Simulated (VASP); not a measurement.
# K2LiAlH6 (Fm-3m) in VASP: notebook

K2LiAlH6 is run at these levels: PBEsol; tasks: single point.

Program: VASP 6.6.1. These are calculated values, not measurements. Logs are shortened: lines on timing, memory, paths and dates and some standing lists are left out, and cuts for length are marked.

### Step 1. The cell of the first run

The structure is cubic, space group Fm-3m (No. 225). Conventional cell: a = 7.656 Å, b = 7.656 Å, c = 7.656 Å, α = 90.00°, β = 90.00°, γ = 90.00°. K (site symmetry -43m) has 12 H at 2.71 Å and 4 Li at 3.32 Å and 4 Al at 3.32 Å within 3.6 Å. Within 2.8 Å of Li (site symmetry m-3m) lie 6 H at 2.08 Å. Al (site symmetry m-3m) has 6 H at 1.74 Å within 2.3 Å. Within 2.3 Å of H (site symmetry 4mm) lie 1 Al at 1.74 Å and 1 Li at 2.08 Å.

### Step 2. Single point, PBEsol

Contents of INCAR:

```
PREC = Accurate
ENCUT = 750
EDIFF = 1E-6
ISMEAR = 0
SIGMA = 0.01
LREAL = F
LASPH = T
NELM = 120
ALGO = Normal
ISIF = 2
LWAVE = F
LCHARG = F
GGA = PS
NBANDS = 26
GGA_COMPAT = F
```

Contents of KPOINTS:

```
regular mesh
0
Gamma
  5 5 5
```

Contents of POSCAR:

```
K2LiAlH6
1.0
    0.0000000000      3.8279064091      3.8279064091
    3.8279064091      0.0000000000      3.8279064091
    3.8279064091      3.8279064091      0.0000000000
K Li Al H
2 1 1 6
Direct
    0.7500000000      0.7500000000      0.7500000000
    0.2500000000      0.2500000000      0.2500000000
    0.5000000000      0.5000000000      0.5000000000
    0.0000000000      0.0000000000      0.0000000000
    0.7721070000      0.2278930000      0.2278930000
    0.7721070000      0.2278930000      0.7721070000
    0.2278930000      0.7721070000      0.7721070000
    0.2278930000      0.7721070000      0.2278930000
    0.2278930000      0.2278930000      0.7721070000
    0.7721070000      0.7721070000      0.2278930000
```

Potentials or basis: VASP PAW PBE potentials, release 64 (K_sv, Li_sv, Al, H).

Run with:

```bash
$ cat potpaw_PBE.64/K_sv/POTCAR potpaw_PBE.64/Li_sv/POTCAR potpaw_PBE.64/Al/POTCAR potpaw_PBE.64/H/POTCAR > POTCAR
$ mpirun -np 1 vasp_std > vasp.out
```

OUTCAR:

```text
PREC = Accurate
   ENCUT = 750
   EDIFF = 1E-6
   ISMEAR = 0
   LREAL = F
   LASPH = T
   NELM = 120
   ISIF = 2
   GGA = PS

 ion  position               nearest neighbor table
   1  0.750  0.750  0.750-   4 3.32   4 3.32   4 3.32   4 3.32
   2  0.250  0.250  0.250-   4 3.32   4 3.32   4 3.32   4 3.32
   3  0.500  0.500  0.500-
   4  0.000  0.000  0.000-   5 1.74   6 1.74   7 1.74   8 1.74   9 1.74  10 1.74   1 3.32   1 3.32
                             1 3.32   2 3.32   2 3.32   2 3.32   2 3.32   1 3.32
   5  0.772  0.228  0.228-   4 1.74
   6  0.772  0.228  0.772-   4 1.74
   7  0.228  0.772  0.772-   4 1.74
   8  0.228  0.772  0.228-   4 1.74
   9  0.228  0.228  0.772-   4 1.74
  10  0.772  0.772  0.228-   4 1.74

  LATTYP: Found a face centered cubic cell.
 ALAT       =     7.6558128182

  Lattice vectors:

 A1 = (   0.0000000000,   3.8279064091,   3.8279064091)
 A2 = (   3.8279064091,   0.0000000000,   3.8279064091)
 A3 = (   3.8279064091,   3.8279064091,   0.0000000000)

Analysis of symmetry for initial positions (statically):
=====================================================================
 Subroutine PRICEL returns:
 Original cell was already a primitive cell.

 Routine SETGRP: Setting up the symmetry group for a
 face centered cubic supercell.

 Subroutine GETGRP returns: Found 48 space group operations
 (whereof 48 operations were pure point group operations)
 out of a pool of 48 trial point group operations.

The static configuration has the point symmetry O_h .

Analysis of symmetry for dynamics (positions and initial velocities):
=====================================================================
 Subroutine PRICEL returns:
 Original cell was already a primitive cell.

 Routine SETGRP: Setting up the symmetry group for a
 face centered cubic supercell.

 Subroutine GETGRP returns: Found 48 space group operations
 (whereof 48 operations were pure point group operations)
 out of a pool of 48 trial point group operations.

The dynamic configuration has the point symmetry O_h .

 Subroutine INISYM returns: Found 48 space group operations
 (whereof 48 operations are pure point group operations),
 and found     1 'primitive' translations

----------------------------------------------------------------------------------------

                                     Primitive cell

  volume of cell :     112.1796

  direct lattice vectors                    reciprocal lattice vectors
[... 97 lines left out ...]
   TEBEG  =    0.0;   TEEND  =   0.0 temperature during run
   PSTRESS=    0.0 pullay stress
   NELECT =      30.0000    total number of electrons
   NUPDOWN=      -1.0000    fix difference up-down
   EMIN   =  10.00;   EMAX   =-10.00  energy-range for DOS
   EFERMI =   0.00;   METHOD = LEGACY
   ISMEAR =     0;   SIGMA  =   0.01  broadening in eV -4-tet -1-fermi 0-gaus
   EFERMI_NEDOS =   21; number of points for ismear=-14 and -15
   IALGO  =     38    algorithm
   IMIX   =      4    mixing-type and parameters
     AMIX     =   0.40;   BMIX     =  1.00
     AMIX_MAG =   1.60;   BMIX_MAG =  1.00
  volume/ion in A,a.u.               =      11.22        75.70
  Fermi-wavevector in a.u.,A,eV,Ry     =   1.054736  1.993163 15.136058  1.112469
  Thomas-Fermi vector in A             =   2.189908
   LORBIT       =      0    0 simple, 1 ext, 2 COOP (PROOUT), +10 PAW based schemes
   GGA     = PS    functional components
   LHFCALC =     F    Hartree Fock is set to
   AEXX    =    0.0000 exact exchange contribution
   IVDW    =     0    specifies the selected vdW correction
   LEPSILON=     F    determine dielectric tensor
   LRPA    =     F    only Hartree local field effects (RPA)
 non-spin polarized calculation
 Gauss-broadening in eV      SIGMA  =   0.01
  energy-cutoff  :      750.00
  volume of cell :      112.18
 maximum number of plane-waves:      5266
   NGX = 25   NGY = 25   NGZ = 25

 number of electron      30.0000003 magnetization

 Free energy of the ion-electron system (eV)
  ---------------------------------------------------
  ext. energy  EPLUGINS =         0.00000000
  ---------------------------------------------------
  free energy    TOTEN  =       -30.92937905 eV

  energy without entropy =      -30.92937905  energy(sigma->0) =      -30.92937905

 E-fermi :   0.6274     XC(G=0):  -8.8803

 val. band max:        0.5791868163   @ k =   0.4000   0.4000   0.0000
 cond. band min:       3.1029908063   @ k =   0.0000   0.0000   0.0000
 fundamental gap:      2.5238039901
 Fermi energy:         0.6274227267

 k-point     1 :       0.0000    0.0000    0.0000
  band No.  band energies     occupation
      1     -43.9618      2.00000
      2     -28.2298      2.00000
      3     -28.1634      2.00000
      4     -11.9465      2.00000
      5     -11.9465      2.00000
      6     -11.9465      2.00000
[... 279 lines left out ...]
     25       8.9734      0.00000
     26       9.5663      0.00000

------------------------ aborting loop because EDIFF is reached ----------------------------------------

  FORCE on cell =-STRESS in cart. coord.  units (eV):
  Direction    XX          YY          ZZ          XY          YZ          ZX
  --------------------------------------------------------------------------------------
  -------------------------------------------------------------------------------------
  Total        1.1919730      1.1919730      1.1919730      0.0000000      0.0000000     -0.0000000
  in kB       17.0240575     17.0240575     17.0240575      0.0000000      0.0000000     -0.0000000
  external PRESSURE =      17.0240575 kB  Pullay stress =       0.0000000 kB

 VOLUME and BASIS-vectors are now :
 -----------------------------------------------------------------------------
  energy-cutoff  :      750.00
  volume of cell :      112.18
      direct lattice vectors                 reciprocal lattice vectors
     0.000000000  3.827906409  3.827906409    -0.130619703  0.130619703  0.130619703
     3.827906409  0.000000000  3.827906409     0.130619703 -0.130619703  0.130619703
     3.827906409  3.827906409  0.000000000     0.130619703  0.130619703 -0.130619703

 POSITION                                       TOTAL-FORCE (eV/Angst)
 -----------------------------------------------------------------------------------
      5.74186      5.74186      5.74186        -0.000000     -0.000000     -0.000000
      1.91395      1.91395      1.91395         0.000000      0.000000      0.000000
      3.82791      3.82791      3.82791        -0.000000      0.000000      0.000000
      0.00000      0.00000      0.00000        -0.000000      0.000000      0.000000
      1.74471      3.82791      3.82791         0.283033      0.000000      0.000000
      3.82791      5.91111      3.82791        -0.000000     -0.283033      0.000000
      5.91111      3.82791      3.82791        -0.283033      0.000000      0.000000
      3.82791      1.74471      3.82791        -0.000000      0.283033      0.000000
      3.82791      3.82791      1.74471        -0.000000      0.000000      0.283033
      3.82791      3.82791      5.91111        -0.000000      0.000000     -0.283033
 -----------------------------------------------------------------------------------
    total drift:                               -0.000000     -0.000000      0.000000

  FREE ENERGIE OF THE ION-ELECTRON SYSTEM (eV)
  ---------------------------------------------------
  free  energy   TOTEN  =       -30.9293790521 eV

  energy  without entropy=      -30.9293790521  energy(sigma->0) =      -30.92937905
```

OSZICAR:

```text
N       E                     dE             d eps       ncg     rms          rms(c)
DAV:   1     0.208712742164E+03    0.20871E+03   -0.15446E+04   520   0.137E+03
DAV:   2    -0.140559723152E+02   -0.22277E+03   -0.20917E+03   582   0.337E+02
DAV:   3    -0.321191147210E+02   -0.18063E+02   -0.17947E+02   894   0.753E+01
DAV:   4    -0.330903753974E+02   -0.97126E+00   -0.96421E+00   776   0.149E+01
DAV:   5    -0.331417900173E+02   -0.51415E-01   -0.51408E-01   750   0.255E+00    0.894E+00
DAV:   6    -0.314640814827E+02    0.16777E+01   -0.92803E-01   604   0.550E+00    0.592E+00
DAV:   7    -0.309062350579E+02    0.55785E+00   -0.15066E+00   634   0.551E+00    0.323E+00
DAV:   8    -0.309373325309E+02   -0.31097E-01   -0.26623E-01   712   0.321E+00    0.159E+00
DAV:   9    -0.309289122255E+02    0.84203E-02   -0.13457E-02   650   0.876E-01    0.337E-01
DAV:  10    -0.309294324914E+02   -0.52027E-03   -0.24715E-03   782   0.246E-01    0.689E-02
DAV:  11    -0.309293753335E+02    0.57158E-04   -0.25330E-04   734   0.855E-02    0.147E-02
DAV:  12    -0.309293791208E+02   -0.37874E-05   -0.33403E-05   732   0.234E-02    0.150E-02
DAV:  13    -0.309293790521E+02    0.68791E-07   -0.18931E-06   560   0.803E-03
   1 F= -.30929379E+02 E0= -.30929379E+02  d E =-.212776E-13
```

stdout:

```text
POSCAR found type information on POSCAR K LiAlH
 POSCAR found :  4 types and      10 ions
 scaLAPACK will be used
 -----------------------------------------------------------------------------
|                                                                             |
|                                                                             |
|     You enforced a specific xc type in the INCAR file but a different       |
|     I HOPE YOU KNOW WHAT YOU ARE DOING!                                     |
|                                                                             |
 -----------------------------------------------------------------------------

 LDA part: xc-table for (Slater+PW92), standard interpolation
 POSCAR, INCAR and KPOINTS ok, starting setup
 FFT: planning ... GRIDC
 FFT: planning ... GRID_SOFT
 FFT: planning ... GRID
 WAVECAR not read
 entering main loop
```

It used 77 s of CPU time on 1 thread of Intel(R) Xeon(R) Processor (Emerald Rapids), with other jobs on the host.

Results:

| Item | Value |
| --- | --- |
| Free energy | -30.9294 eV |
| Pressure | 1.7 GPa |
| Largest force | 0.283 eV/Å |
| Band gap on the k mesh | 2.52 eV (least direct gap 3.04 eV) |

Forces on the atoms (eV/Å):
```
K    0.000  0.000  0.000
K    0.000  0.000  0.000
Li   0.000  0.000  0.000
Al   0.000  0.000  0.000
H    0.283  0.000  0.000
H    0.000 -0.283  0.000
H   -0.283  0.000  0.000
H    0.000  0.283  0.000
H    0.000  0.000  0.283
H    0.000  0.000 -0.283
```

Caveat: the PAW data sets were made with another functional, which shifts forces and pressure a little; an odd mesh through Γ misses points on the zone boundary, where band edges can lie.

### Step 3. Single point, PBEsol

This run uses another cell than the first one, of 13.09 Å³/atom.

Contents of INCAR:

```
SYSTEM = K2LiAlH6
PREC = Accurate ; ENCUT = 750
EDIFF = 1E-6 ; ISMEAR = 0
SIGMA = 0.01 ; LREAL = .False.
LASPH = .True. ; NELM = 120
ALGO = Normal ; ISIF = 2
LWAVE = .False. ; LCHARG = .False.
GGA = PS ; NBANDS = 26
GGA_COMPAT = .False.
```

Contents of KPOINTS:

```
regular mesh
0
Gamma
  5 5 5
  0 0 0
```

POSCAR, as its differences from that of step 2:

```diff
@@ -2,5 +2,5 @@
 1.0
-    0.0000000000      3.8279064091      3.8279064091
-    3.8279064091      0.0000000000      3.8279064091
-    3.8279064091      3.8279064091      0.0000000000
+    0.0000000000      4.0297388976      4.0297388976
+    4.0297388976      0.0000000000      4.0297388976
+    4.0297388976      4.0297388976      0.0000000000
 K Li Al H
```

Potentials or basis: VASP PAW PBE potentials, release 64 (K_sv, Li_sv, Al, H).

Run with:

```bash
$ cat potpaw_PBE.64/K_sv/POTCAR potpaw_PBE.64/Li_sv/POTCAR potpaw_PBE.64/Al/POTCAR potpaw_PBE.64/H/POTCAR > POTCAR
$ mpirun -np 1 vasp_std > vasp.out
```

OUTCAR:

```text
SYSTEM = K2LiAlH6
   PREC = Accurate
   ENCUT = 750
   EDIFF = 1E-6
   ISMEAR = 0
   LREAL = .False.
   LASPH = .True.
   NELM = 120
   ISIF = 2
   GGA = PS

 ion  position               nearest neighbor table
   1  0.750  0.750  0.750-   4 3.49   4 3.49   4 3.49   4 3.49
   2  0.250  0.250  0.250-   4 3.49   4 3.49   4 3.49   4 3.49
   3  0.500  0.500  0.500-
   4  0.000  0.000  0.000-   5 1.84   6 1.84   7 1.84   8 1.84   9 1.84  10 1.84   1 3.49   1 3.49
                             1 3.49   2 3.49   1 3.49   2 3.49   2 3.49   2 3.49
   5  0.772  0.228  0.228-   4 1.84
   6  0.772  0.228  0.772-   4 1.84
   7  0.228  0.772  0.772-   4 1.84
   8  0.228  0.772  0.228-   4 1.84
   9  0.228  0.228  0.772-   4 1.84
  10  0.772  0.772  0.228-   4 1.84

  LATTYP: Found a face centered cubic cell.
 ALAT       =     8.0594777952

  Lattice vectors:

 A1 = (   0.0000000000,   4.0297388976,   4.0297388976)
 A2 = (   4.0297388976,   0.0000000000,   4.0297388976)
 A3 = (   4.0297388976,   4.0297388976,   0.0000000000)

Analysis of symmetry for initial positions (statically):
=====================================================================
 Subroutine PRICEL returns:
 Original cell was already a primitive cell.

 Routine SETGRP: Setting up the symmetry group for a
 face centered cubic supercell.

 Subroutine GETGRP returns: Found 48 space group operations
 (whereof 48 operations were pure point group operations)
 out of a pool of 48 trial point group operations.

The static configuration has the point symmetry O_h .

Analysis of symmetry for dynamics (positions and initial velocities):
=====================================================================
 Subroutine PRICEL returns:
 Original cell was already a primitive cell.

 Routine SETGRP: Setting up the symmetry group for a
 face centered cubic supercell.

 Subroutine GETGRP returns: Found 48 space group operations
 (whereof 48 operations were pure point group operations)
[... 130 lines left out ...]
   AEXX    =    0.0000 exact exchange contribution
   IVDW    =     0    specifies the selected vdW correction
   LEPSILON=     F    determine dielectric tensor
   LRPA    =     F    only Hartree local field effects (RPA)
 non-spin polarized calculation
 Gauss-broadening in eV      SIGMA  =   0.01
  energy-cutoff  :      750.00
  volume of cell :      130.88
 maximum number of plane-waves:      6150
 NGX is ok and might be reduce to    54
   NGX = 25   NGY = 25   NGZ = 25

 number of electron      29.9999999 magnetization

 Free energy of the ion-electron system (eV)
  ---------------------------------------------------
  ext. energy  EPLUGINS =         0.00000000
  ---------------------------------------------------
  free energy    TOTEN  =       -30.77825432 eV

  energy without entropy =      -30.77825432  energy(sigma->0) =      -30.77825432

 E-fermi :   0.0942     XC(G=0):  -8.3045

 val. band max:       -0.0646664218   @ k =   0.4000   0.4000   0.0000
 cond. band min:       1.9461323394   @ k =   0.0000   0.0000   0.0000
 fundamental gap:      2.0107987612
 Fermi energy:         0.0941501296

 k-point     1 :       0.0000    0.0000    0.0000
  band No.  band energies     occupation
      1     -44.8996      2.00000
      2     -29.0543      2.00000
      3     -29.0201      2.00000
      4     -12.7056      2.00000
      5     -12.7056      2.00000
      6     -12.7056      2.00000
[... 279 lines left out ...]
     25       7.7308      0.00000
     26       8.4107      0.00000

------------------------ aborting loop because EDIFF is reached ----------------------------------------

  FORCE on cell =-STRESS in cart. coord.  units (eV):
  Direction    XX          YY          ZZ          XY          YZ          ZX
  --------------------------------------------------------------------------------------
  -------------------------------------------------------------------------------------
  Total       -2.9920175     -2.9920175     -2.9920175      0.0000000      0.0000000      0.0000000
  in kB      -36.6280664    -36.6280664    -36.6280664      0.0000000      0.0000000      0.0000000
  external PRESSURE =     -36.6280664 kB  Pullay stress =       0.0000000 kB

 VOLUME and BASIS-vectors are now :
 -----------------------------------------------------------------------------
  energy-cutoff  :      750.00
  volume of cell :      130.88
      direct lattice vectors                 reciprocal lattice vectors
     0.000000000  4.029738898  4.029738898    -0.124077518  0.124077518  0.124077518
     4.029738898  0.000000000  4.029738898     0.124077518 -0.124077518  0.124077518
     4.029738898  4.029738898  0.000000000     0.124077518  0.124077518 -0.124077518

 POSITION                                       TOTAL-FORCE (eV/Angst)
 -----------------------------------------------------------------------------------
      6.04461      6.04461      6.04461         0.000000     -0.000000     -0.000000
      2.01487      2.01487      2.01487         0.000000     -0.000000     -0.000000
      4.02974      4.02974      4.02974         0.000000     -0.000000     -0.000000
      0.00000      0.00000      0.00000         0.000000     -0.000000     -0.000000
      1.83670      4.02974      4.02974        -0.165754     -0.000000     -0.000000
      4.02974      6.22278      4.02974         0.000000      0.165754     -0.000000
      6.22278      4.02974      4.02974         0.165754     -0.000000     -0.000000
      4.02974      1.83670      4.02974         0.000000     -0.165754     -0.000000
      4.02974      4.02974      1.83670         0.000000     -0.000000     -0.165754
      4.02974      4.02974      6.22278         0.000000     -0.000000      0.165754
 -----------------------------------------------------------------------------------
    total drift:                                0.000000      0.000000      0.000000

  FREE ENERGIE OF THE ION-ELECTRON SYSTEM (eV)
  ---------------------------------------------------
  free  energy   TOTEN  =       -30.7782543190 eV

  energy  without entropy=      -30.7782543190  energy(sigma->0) =      -30.77825432
```

stdout:

```text
POSCAR found type information on POSCAR K LiAlH
 POSCAR found :  4 types and      10 ions
 scaLAPACK will be used
 -----------------------------------------------------------------------------
|                                                                             |
|                                                                             |
|     You enforced a specific xc type in the INCAR file but a different       |
|     I HOPE YOU KNOW WHAT YOU ARE DOING!                                     |
|                                                                             |
 -----------------------------------------------------------------------------

 LDA part: xc-table for (Slater+PW92), standard interpolation
 POSCAR, INCAR and KPOINTS ok, starting setup
 FFT: planning ... GRIDC
 FFT: planning ... GRID_SOFT
 FFT: planning ... GRID
 WAVECAR not read
 entering main loop
```

Run time: 78 s. Hardware: 1 thread of Intel Xeon 8481C, shared host; peak memory 0.43 GiB.

What came out:

| Quantity | Value |
| --- | --- |
| Free energy | -30.7783 eV |
| Pressure | -3.7 GPa |
| Largest force | 0.166 eV/Å |
| Band gap on the k mesh | 2.01 eV (least direct gap 2.41 eV) |

Forces in eV/Å, atoms in the order of the input:
```
K    0.000  0.000  0.000
K    0.000  0.000  0.000
Li   0.000  0.000  0.000
Al   0.000  0.000  0.000
H   -0.166  0.000  0.000
H    0.000  0.166  0.000
H    0.166  0.000  0.000
H    0.000 -0.166  0.000
H    0.000  0.000 -0.166
H    0.000  0.000  0.166
```

Levels at points of the mesh, in eV from the valence-band top:
| k point | band 11 | band 12 | band 13 | band 14 | band 15 | band 16 | band 17 | band 18 | band 19 | band 20 |
| --- | --- | --- | --- | --- | --- | --- | --- | --- | --- | --- |
| (0.00, 0.00, 0.00) | -2.58 | -2.58 | -2.58 | -0.40 | -0.40 | 2.01 | 5.06 | 5.06 | 5.06 | 5.57 |

Caveat: the cell stands under tension; the PAW data sets were made with another functional, which shifts forces and pressure a little; an odd mesh through Γ misses points on the zone boundary, where band edges can lie.

(Continued in part 2 of 2.)
